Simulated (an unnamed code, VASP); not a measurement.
# Ta4GaSe8 in two plane-wave programs, part 3 of 3

Wanted: the spread between two codes on one cell, functional and k mesh. The cell is taken from a series of runs on this material, whose earlier steps may have relaxed, scaled, displaced or heated it; both programs get it as it stands.

VASP 6.6.1 and the unnamed code.

So far: Set-up; the unnamed code: relaxation of cell and atoms, PBE with D3(BJ); VASP: relaxation of cell and atoms, PBE with D3(BJ); Comparison; the unnamed code: relaxation of cell and atoms, BLYP with D3(BJ).

### 6. VASP: relaxation of cell and atoms, BLYP with D3(BJ)

Level of this step: BLYP with D3(BJ); plane waves and PAW (Ta_pv, Ga_d, Se) (VASP).

The same cell, functional (in two slightly different forms), mesh and smearing now go to VASP, with its own data sets.

INCAR reads:

```
SYSTEM = Ta4GaSe8
PREC = Accurate
ENCUT = 500
EDIFF = 1E-07
NELM = 120
ISMEAR = 0
SIGMA = 0.1
LREAL = .FALSE.
ALGO = Normal
GGA = B5
ALDAX = 1
AGGAX = 1
AGGAC = 1
ALDAC = 0
IVDW = 12
VDW_S6 = 1
VDW_S8 = 2.6996
VDW_A1 = 0.4298
VDW_A2 = 4.2359
NBANDS = 65
LASPH = .TRUE.
LORBIT = 11
LWAVE = .FALSE.
LCHARG = .FALSE.
ISIF = 3
IBRION = 2
NSW = 80
EDIFFG = -0.005
GGA_COMPAT = .FALSE.
NELMIN = 4
KPAR = 4
```

POSCAR reads:

```
Ta4GaSe8
1.0
    0.0000000000      5.1790000000      5.1790000000
    5.1790000000      0.0000000000      5.1790000000
    5.1790000000      5.1790000000      0.0000000000
Ta Ga Se
4 1 8
Direct
    0.6024699749      0.6024699749      0.6024699749
    0.1925900753      0.6024699749      0.6024699749
    0.6024699749      0.6024699749      0.1925900753
    0.6024699749      0.1925900753      0.6024699749
    0.0000000000      0.0000000000      0.0000000000
    0.3642999614      0.3642999614      0.3642999614
    0.9071001159      0.3642999614      0.3642999614
    0.3642999614      0.3642999614      0.9071001159
    0.3642999614      0.9071001159      0.3642999614
    0.8646000193      0.8646000193      0.8646000193
    0.4061999421      0.8646000193      0.8646000193
    0.8646000193      0.8646000193      0.4061999421
    0.8646000193      0.4061999421      0.8646000193
```

KPOINTS reads:

```
Automatic mesh
0
Gamma
6 6 6
0 0 0
```

PAW data sets: Ta_pv, Ga_d and Se (PBE family, release 64).

Started as:

```bash
$ mpirun -np 4 vasp_std
```

Numbers of over 12 decimals in the logs are rounded to 6 here.

Output:

```text
[banner, memory and clock lines left out]
running    4 mpi-ranks, on    1 nodes
[...]
|                                                                             |
|               ----> ADVICE to this user running VASP <----                  |
|                                                                             |
|     You enforced a specific xc type in the INCAR file but a different       |
|     [... a line on the potential file left out ...]
|     I HOPE YOU KNOW WHAT YOU ARE DOING!                                     |
|                                                                             |

 LDA part: xc-table for (Slater(with rela. corr.)+VWN5), standard interpolation
 POSCAR, INCAR and KPOINTS ok, starting setup
[...]
entering main loop
       N       E                     dE             d eps       ncg     rms          rms(c)
DAV:   1     0.104935418235E+04    0.10494E+04   -0.48215E+04  2208   0.163E+03
DAV:   2     0.491239608427E+02   -0.10002E+04   -0.96785E+03  2352   0.444E+02
DAV:   3    -0.730968308422E+02   -0.12222E+03   -0.11771E+03  2444   0.136E+02
DAV:   4    -0.804590246696E+02   -0.73622E+01   -0.72143E+01  2628   0.327E+01
[...]
DAV:  14    -0.764909787788E+02    0.94953E-07   -0.21501E-06  2524   0.564E-03    0.289E-03
DAV:  15    -0.764909786493E+02    0.12950E-06   -0.30519E-07  2206   0.190E-03    0.783E-04
DAV:  16    -0.764909785987E+02    0.50624E-07   -0.23942E-08  1469   0.736E-04
   1 F= -.89814012E+02 E0= -.89795409E+02  d E =-.898140E+02
[... from here on, the cycles between the ionic steps are left out ...]
   2 F= -.89703575E+02 E0= -.89683310E+02  d E =0.110436E+00
   3 F= -.89894195E+02 E0= -.89874969E+02  d E =-.801832E-01
   4 F= -.89894208E+02 E0= -.89874995E+02  d E =-.801966E-01
   5 F= -.89905023E+02 E0= -.89885973E+02  d E =-.108146E-01
   6 F= -.89907280E+02 E0= -.89888357E+02  d E =-.130721E-01
   7 F= -.89907299E+02 E0= -.89888366E+02  d E =-.130910E-01
   8 F= -.89907509E+02 E0= -.89888443E+02  d E =-.210322E-03
   9 F= -.89907543E+02 E0= -.89888514E+02  d E =-.244310E-03
  10 F= -.89907555E+02 E0= -.89888498E+02  d E =-.113866E-04
  11 F= -.89907581E+02 E0= -.89888536E+02  d E =-.375609E-04
[...]
reached required accuracy - stopping structural energy minimisation
```

OUTCAR, selected parts (step 6):

```text
 Edisp (eV)  -13.22441

 Edisp (eV)  -13.22148

  Total       0.00272     0.00272     0.00272    -0.00000    -0.00000     0.00000
  in kB       0.01555     0.01555     0.01555    -0.00000    -0.00000     0.00000
  external pressure =        0.02 kB  Pullay stress =        0.00 kB

 POSITION                                       TOTAL-FORCE (eV/Angst)
 -----------------------------------------------------------------------------------
      6.26072      6.26072      6.26072         0.000098      0.000098      0.000098
      6.26072      4.12388      4.12388         0.000098     -0.000098     -0.000098
      4.12388      4.12388      6.26072        -0.000098     -0.000098      0.000098
      4.12388      6.26072      4.12388        -0.000098      0.000098     -0.000098
      0.00000      0.00000      0.00000        -0.000000     -0.000000     -0.000000
      3.76192      3.76192      3.76192        -0.000065     -0.000065     -0.000065
      3.76192      6.62269      6.62269        -0.000065      0.000065      0.000065
      6.62269      6.62269      3.76192         0.000065      0.000065     -0.000065
      6.62269      3.76192      6.62269         0.000065     -0.000065      0.000065
      8.98395      8.98395      8.98395        -0.002700     -0.002700     -0.002700
      8.98395      6.59295      6.59295        -0.002700      0.002700      0.002700
      6.59295      6.59295      8.98395         0.002700      0.002700     -0.002700
      6.59295      8.98395      6.59295         0.002700     -0.002700      0.002700
 -----------------------------------------------------------------------------------
    total drift:                               -0.000000     -0.000000     -0.000001

  FREE ENERGIE OF THE ION-ELECTRON SYSTEM (eV)
  ---------------------------------------------------
  free  energy   TOTEN  =       -89.9075809771 eV

  energy  without entropy=      -89.8694917341  energy(sigma->0) =      -89.88853636

[... 2 parts as in an earlier step ...]

[... 2 further parts left out ...]
[key lines of the parts left out:]
E-fermi :   5.5386
```

### 7. Differences

What differs besides the data sets and the points named for the pairs above, as far as they apply: the data sets hold 193 valence electrons in the unnamed code (on its default PAW (the set named soft_2) files) and 105 in VASP; the unnamed code makes its cores anew for this functional, VASP keeps those of its PBE data sets; VASP's log shows a relativistic correction to its local exchange, the unnamed code's none. Total energies have different zeros and are not compared.

Compared:

| quantity | unnamed code | VASP | difference |
| --- | --- | --- | --- |
| volume (Å³) | 278.52 | 279.97 | -0.52 % |
| edge a after relaxation, in the typed setting (Å) | 7.330 | 7.343 | -0.17 % |

### 8. What came out

| Item | Value |
| --- | --- |
| difference in volume (relaxation of cell and atoms, PBE with D3(BJ)) | -0.17 % |
| difference in volume (relaxation of cell and atoms, BLYP with D3(BJ)) | -0.52 % |

**Reading.** The difference in volume is -0.52 % (relaxation of cell and atoms, BLYP with D3(BJ)), within the 1.2 % picked in this series as the mark of a large difference, as far as the stopping tolerances let one tell. The data sets hold unlike numbers of valence electrons (193 in the unnamed code and 105 in VASP), so part of the differences may come from the potentials. 1 further pair of this series is not shown here. Such differences can come from data sets, numerical settings and the points named under the comparisons, not from the functional's error against experiment.

[Lines on the potential files, build, host, timing and source positions are cut from VASP's logs without a mark.]

[Logs are printed without paths, hosts, clocks, repeated set-up lines and the standing remarks that a program may print on its own settings, such as how far it seeks lower states.]

[Hosts, paths, dates, database ids (printed as entryN), source tags and the programs' standing remarks are cut or masked in the printed files.]

[VASP runs that did not converge can be left out without a line of their own.]
